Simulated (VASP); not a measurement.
# Si31Mo (a cell with a defect) in VASP: notebook, part 2 of 2

VASP 6.6.1.

### Step 4. Single point, PBE

INCAR reads:

```
SYSTEM = Si31Mo
ALGO     = Normal         ! electronic algorithm
EDIFF    = 1E-6           ! SCF threshold, eV
ENCUT    = 400            ! plane-wave cutoff, eV
GGA      = PE             ! functional
GGA_COMPAT= .False.      
ISIF     = 2              ! what is computed and relaxed
ISMEAR   = -1             ! smearing method
LASPH    = .True.         ! aspherical terms in the spheres
LCHARG   = .True.         ! write CHGCAR
LELF     = .True.         ! ELF
LREAL    = Auto         
LVHAR    = .True.       
LWAVE    = .False.        ! write WAVECAR
NBANDS   = 91             ! bands
NELECT   = 136.0        
NELM     = 120            ! most SCF steps
PREC     = Accurate       ! precision mode
SIGMA    = 0.01           ! smearing width, eV
```

KPOINTS reads:

```
Automatic mesh
0
Gamma
  1 1 1
  0.25 0.25 0.25
```

POSCAR reads:

```
Si31Mo
1.0
   -5.4697269700      5.4697269700      5.4697269700
    5.4697269700     -5.4697269700      5.4697269700
    5.4697269700      5.4697269700     -5.4697269700
Si Mo
31 1
Direct
   -0.0013692988     -0.0017565148      0.2499591810
   -0.0013257772      0.2495245021     -0.0012621539
    0.0011099159      0.4994803547      0.7513183974
    0.0010491974      0.7508144771      0.4999455580
    0.2500154273     -0.0016743307     -0.0011467702
    0.2486163100      0.2480935994      0.7498685128
    0.2433103914      0.4994634271      0.5000078205
    0.2486832594      0.7494548719      0.2487001787
    0.4998897390      0.0005727547      0.7512260931
    0.4999485067      0.2433440839      0.5001152558
    0.5000115558      0.4995241102      0.2436313664
    0.4999128056      0.7507624599      0.0010925280
    0.7511735131      0.0006319485      0.4999791879
    0.7497538467      0.2481402284      0.2487058703
    0.7511834652      0.4994441884      0.0011125016
    0.7559564403      0.7553637325      0.7559038986
   -0.0001337262     -0.0004990205      0.4998872572
   -0.0030248685      0.2457265653      0.2461952499
   -0.0000732031      0.4995047523      0.0000153900
    0.0027735615      0.7486284400      0.7490939032
    0.2461946275     -0.0032581023      0.2463417731
    0.2461918040      0.2457940025     -0.0028280020
    0.2507795329      0.4994059464      0.7537355537
    0.2507409741      0.7531701989      0.4999257896
    0.4998453109     -0.0005365360     -0.0000717214
    0.4999050641      0.2502836247      0.7536981151
    0.4999266504      0.7531928082      0.2507823127
    0.7489588471      0.0021351313      0.7490441990
    0.7535358206      0.2503826583      0.5000192438
    0.7536092770      0.4994523062      0.2508411582
    0.7489422943      0.7485208853      0.0026435876
    0.4993814704      0.4992767522      0.4996175231
```

Potentials or basis: VASP PAW PBE potentials, release 64 (Si, Mo_sv).

Command:

```sh
$ cat potpaw_PBE.64/Si/POTCAR potpaw_PBE.64/Mo_sv/POTCAR > POTCAR
$ mpirun -np 1 vasp_std > vasp.out
```

OUTCAR:

```text
SYSTEM = Si31Mo
   EDIFF = 1E-6
   ENCUT = 400
   GGA = PE
   ISIF = 2
   ISMEAR = -1
   LASPH = .True.
   LREAL = Auto
   NELECT = 136.0
   NELM = 120
   PREC = Accurate

 ion  position               nearest neighbor table
   1  0.999  0.998  0.250-  31 2.36  17 2.36  21 2.36  18 2.36
   2  0.999  0.250  0.999-  28 2.36  19 2.36  22 2.36  18 2.36
   3  0.001  0.499  0.751-  23 2.36  19 2.36  29 2.36  20 2.36
   4  0.001  0.751  0.500-  24 2.36  17 2.36  20 2.36  30 2.36
   5  0.250  0.998  0.999-  20 2.36  25 2.36  21 2.36  22 2.36
   6  0.249  0.248  0.750-  22 2.36  17 2.36  26 2.36  23 2.36
[... 24 lines left out ...]
  31  0.749  0.749  0.003-   1 2.36  12 2.36  15 2.36  16 2.38
  32  0.499  0.499  0.500-   7 2.43  11 2.43  10 2.43  16 2.43

  LATTYP: Found a body centered cubic cell.
 ALAT       =    10.9394539400

  Lattice vectors:

 A1 = (  -5.4697269700,   5.4697269700,   5.4697269700)
 A2 = (   5.4697269700,  -5.4697269700,   5.4697269700)
 A3 = (   5.4697269700,   5.4697269700,  -5.4697269700)

Analysis of symmetry for initial positions (statically):
=====================================================================
 Subroutine PRICEL returns:
 Original cell was already a primitive cell.

 Routine SETGRP: Setting up the symmetry group for a
 body centered cubic supercell.

 Subroutine GETGRP returns: Found  1 space group operations
 (whereof  1 operations were pure point group operations)
 out of a pool of 48 trial point group operations.

The static configuration has the point symmetry C_1 .

Analysis of symmetry for dynamics (positions and initial velocities):
=====================================================================
 Subroutine PRICEL returns:
 Original cell was already a primitive cell.

 Routine SETGRP: Setting up the symmetry group for a
 body centered cubic supercell.

 Subroutine GETGRP returns: Found  1 space group operations
 (whereof  1 operations were pure point group operations)
 out of a pool of 48 trial point group operations.

The dynamic configuration has the point symmetry C_1 .

 Subroutine INISYM returns: Found  1 space group operations
 (whereof  1 operations are pure point group operations),
 and found     1 'primitive' translations

----------------------------------------------------------------------------------------

                                     Primitive cell

  volume of cell :     654.5713

  direct lattice vectors                    reciprocal lattice vectors
    -5.469726970  5.469726970  5.469726970     0.000000000  0.091412241  0.091412241
     5.469726970 -5.469726970  5.469726970     0.091412241  0.000000000  0.091412241
     5.469726970  5.469726970 -5.469726970     0.091412241  0.091412241  0.000000000

  length of vectors
     9.473845016  9.473845016  9.473845016     0.129276431  0.129276431  0.129276431

  position of ions in fractional coordinates (direct lattice)
     0.998630701  0.998243485  0.249959181
     0.998674223  0.249524502  0.998737846
     0.001109916  0.499480355  0.751318397
     0.001049197  0.750814477  0.499945558
     0.250015427  0.998325669  0.998853230
     0.248616310  0.248093599  0.749868513
[... 24 lines left out ...]
     0.748942294  0.748520885  0.002643588
     0.499381470  0.499276752  0.499617523

  ion indices of the primitive-cell ions
   primitive index   ion index
                 1           1
                 2           2
                 3           3
                 4           4
                 5           5
                 6           6
[... 24 lines left out ...]
                31          31
                32          32

----------------------------------------------------------------------------------------

 KPOINTS: Automatic mesh

Automatic generation of k-mesh.
 Grid dimensions read from file:
 generate k-points for:    1    1    1

 Generating k-lattice:

  Cartesian coordinates                     Fractional coordinates (reciprocal lattice)
     0.000000000  0.091412241  0.091412241     1.000000000  0.000000000  0.000000000
     0.091412241  0.000000000  0.091412241     0.000000000  1.000000000  0.000000000
     0.091412241  0.091412241  0.000000000     0.000000000  0.000000000  1.000000000

  Length of vectors
     0.129276431  0.129276431  0.129276431

  Shift w.r.t. Gamma in fractional coordinates (k-lattice)
     0.250000000  0.250000000  0.250000000

 Subroutine IBZKPT returns following result:
 ===========================================

 Found      1 irreducible k-points:

 Following reciprocal coordinates:
            Coordinates               Weight
  0.250000  0.250000  0.250000      2.000000
   k-points           NKPTS =      1   k-points in BZ     NKDIM =      1   number of bands    NBANDS=     91
   number of dos      NEDOS =    301   number of ions     NIONS =     32
   total plane-waves  NPLWV = 262144
   dimension x,y,z NGX =    64 NGY =   64 NGZ =   64
   dimension x,y,z NGXF=   128 NGYF=  128 NGZF=  128
   ions per type =              31   1
   NGX,Y,Z   is equivalent  to a cutoff of  11.23, 11.23, 11.23 a.u.
   NGXF,Y,Z  is equivalent  to a cutoff of  22.46, 22.46, 22.46 a.u.
 SYSTEM =  Si31Mo
   PREC   = accura    normal or accurate (medium, high low for compatibility)
   ISTART =      0    job   : 0-new  1-cont  2-samecut
   ICHARG =      2    charge: 1-file 2-atom 10-const
   ISPIN  =      1    spin polarized calculation?
   LNONCOLLINEAR =      F non collinear calculations
   LSORBIT =      F    spin-orbit coupling
   LASPH  =      T    aspherical Exc in radial PAW
   ENCUT  =  400.0 eV  29.40 Ry    5.42 a.u.  15.45 15.45 15.45*2*pi/ulx,y,z
   NELM   =    120;   NELMIN=  2; NELMDL= -5     # of ELM steps
   EDIFF  = 0.1E-05   stopping-criterion for ELM
   LREAL  =      T    real-space projection
   EDIFFG = 0.1E-04   stopping-criterion for IOM
   NSW    =      0    number of steps for IOM
   IBRION =     -1    ionic relax: 0-MD 1-quasi-New 2-CG
   NFREE  =      0    steps in history (QN), initial steepest desc. (CG)
   ISIF   =      2    stress and relaxation
   ISYM   =      2    0-nonsym 1-usesym 2-fastsym
   POTIM  = 0.5000    time-step for ionic-motion
   TEBEG  =    0.0;   TEEND  =   0.0 temperature during run
   PSTRESS=    0.0 pullay stress
   NELECT =     136.0000    total number of electrons
   NUPDOWN=      -1.0000    fix difference up-down
   EMIN   =  10.00;   EMAX   =-10.00  energy-range for DOS
   EFERMI =   0.00;   METHOD = LEGACY
   ISMEAR =    -1;   SIGMA  =   0.01  broadening in eV -4-tet -1-fermi 0-gaus
   EFERMI_NEDOS =   21; number of points for ismear=-14 and -15
   IALGO  =     38    algorithm
   IMIX   =      4    mixing-type and parameters
     AMIX     =   0.40;   BMIX     =  1.00
     AMIX_MAG =   1.60;   BMIX_MAG =  1.00
  volume/ion in A,a.u.               =      20.46       138.04
  Fermi-wavevector in a.u.,A,eV,Ry     =   0.969621  1.832319 12.791728  0.940165
  Thomas-Fermi vector in A             =   2.099689
   LORBIT       =      0    0 simple, 1 ext, 2 COOP (PROOUT), +10 PAW based schemes
   GGA     = PE    functional components
   LHFCALC =     F    Hartree Fock is set to
   AEXX    =    0.0000 exact exchange contribution
   IVDW    =     0    specifies the selected vdW correction
   LEPSILON=     F    determine dielectric tensor
   LRPA    =     F    only Hartree local field effects (RPA)
 non-spin polarized calculation
  energy-cutoff  :      400.00
  volume of cell :      654.57
 maximum number of plane-waves:     11872
 NGX is ok and might be reduce to    64
   NGX = 31   NGY = 31   NGZ = 31

 number of electron     135.9999987 magnetization

 Free energy of the ion-electron system (eV)
  ---------------------------------------------------
  ext. energy  EPLUGINS =         0.00000000
  ---------------------------------------------------
  free energy    TOTEN  =      -184.80403375 eV

  energy without entropy =     -184.80403353  energy(sigma->0) =     -184.80403364

 E-fermi :   5.1088     XC(G=0):  -9.3326

 val. band max:        4.9485964337   @ k =   0.2500   0.2500   0.2500
 cond. band min:       5.2652166035   @ k =   0.2500   0.2500   0.2500
 fundamental gap:      0.3166201698
 Fermi energy:         5.1087797993

 k-point     1 :       0.2500    0.2500    0.2500
  band No.  band energies     occupation
      1     -55.1759      2.00000
      2     -29.3186      2.00000
      3     -29.3164      2.00000
      4     -29.3148      2.00000
      5      -5.3221      2.00000
      6      -5.3217      2.00000
[... 72 lines left out ...]
     79       7.3709      0.00000
     80       7.4125      0.00000
 [bands above 80 left out]

------------------------ aborting loop because EDIFF is reached ----------------------------------------

  FORCE on cell =-STRESS in cart. coord.  units (eV):
  Direction    XX          YY          ZZ          XY          YZ          ZX
  --------------------------------------------------------------------------------------
  -------------------------------------------------------------------------------------
  Total      -15.2596559    -15.2504830    -15.2526251     -0.0160229      0.0094547     -0.0534277
  in kB      -37.3506692    -37.3282169    -37.3334600     -0.0392187      0.0231421     -0.1307736
  external PRESSURE =     -37.3374487 kB  Pullay stress =       0.0000000 kB

 VOLUME and BASIS-vectors are now :
 -----------------------------------------------------------------------------
  energy-cutoff  :      400.00
  volume of cell :      654.57
      direct lattice vectors                 reciprocal lattice vectors
    -5.469726970  5.469726970  5.469726970     0.000000000  0.091412241  0.091412241
     5.469726970 -5.469726970  5.469726970     0.091412241  0.000000000  0.091412241
     5.469726970  5.469726970 -5.469726970     0.091412241  0.091412241  0.000000000

 POSITION                                       TOTAL-FORCE (eV/Angst)
 -----------------------------------------------------------------------------------
      1.36509      1.36933      9.55515         0.001125     -0.000215     -0.000368
      1.36518      9.56047      1.36448         0.000157     -0.004303     -0.001318
      6.83546      1.38356     -1.37141         0.000317     -0.003376      0.001248
      6.83558     -1.36645      1.37792        -0.002887      0.002688      0.003174
      9.55651      1.37040      1.36463         0.000156     -0.001150      0.001403
      4.09872      4.10444     -1.38471         0.002802     -0.001363      0.000983
[... 24 lines left out ...]
      0.01215      0.01676      8.17626        -0.002875      0.001390      0.003604
      2.73220      2.73334      2.72962         0.001056      0.003330      0.001124
 -----------------------------------------------------------------------------------
    total drift:                               -0.000700     -0.000613     -0.002302

  FREE ENERGIE OF THE ION-ELECTRON SYSTEM (eV)
  ---------------------------------------------------
  free  energy   TOTEN  =      -184.8040337461 eV

  energy  without entropy=     -184.8040335346  energy(sigma->0) =     -184.80403364
```

Wall time 2.9 min (1 thread of Intel Xeon 8481C, shared host); peak memory 0.53 GiB.

Results:

```
Free energy   : -184.8040 eV
Largest force : 0.013 eV/Å
```

Forces on the atoms (eV/Å):
```
Si   0.001  0.000  0.000
Si   0.000 -0.004 -0.001
Si   0.000 -0.003  0.001
Si  -0.003  0.003  0.003
Si   0.000 -0.001  0.001
Si   0.003 -0.001  0.001
Si   0.005 -0.005 -0.006
Si   0.000 -0.003 -0.002
Si   0.003  0.000 -0.001
Si  -0.009  0.005 -0.007
Si  -0.005 -0.009  0.006
Si   0.004 -0.001 -0.002
Si   0.001 -0.001  0.004
Si   0.000 -0.002  0.002
Si   0.002  0.001  0.000
Si   0.008  0.007  0.007
Si   0.000  0.001 -0.004
Si   0.001  0.003  0.001
Si  -0.002  0.001 -0.002
Si   0.002 -0.001 -0.004
Si  -0.002  0.003  0.002
Si   0.000  0.002  0.000
Si  -0.002 -0.005  0.002
Si   0.000 -0.001 -0.002
Si   0.000  0.003 -0.002
Si  -0.002 -0.002  0.001
Si   0.000  0.002 -0.003
Si  -0.001  0.004  0.002
Si  -0.002  0.003 -0.003
Si  -0.001 -0.002  0.000
Si  -0.003  0.001  0.004
Mo   0.001  0.003  0.001
```

Caveat: the k points lie up to 0.81 Å⁻¹ apart, too coarse for converged energies, forces and pressures; the cell carries a net charge on a neutralising background, which shifts energy and pressure; the cell is charged against a uniform background, so pressure and absolute levels hang on convention.
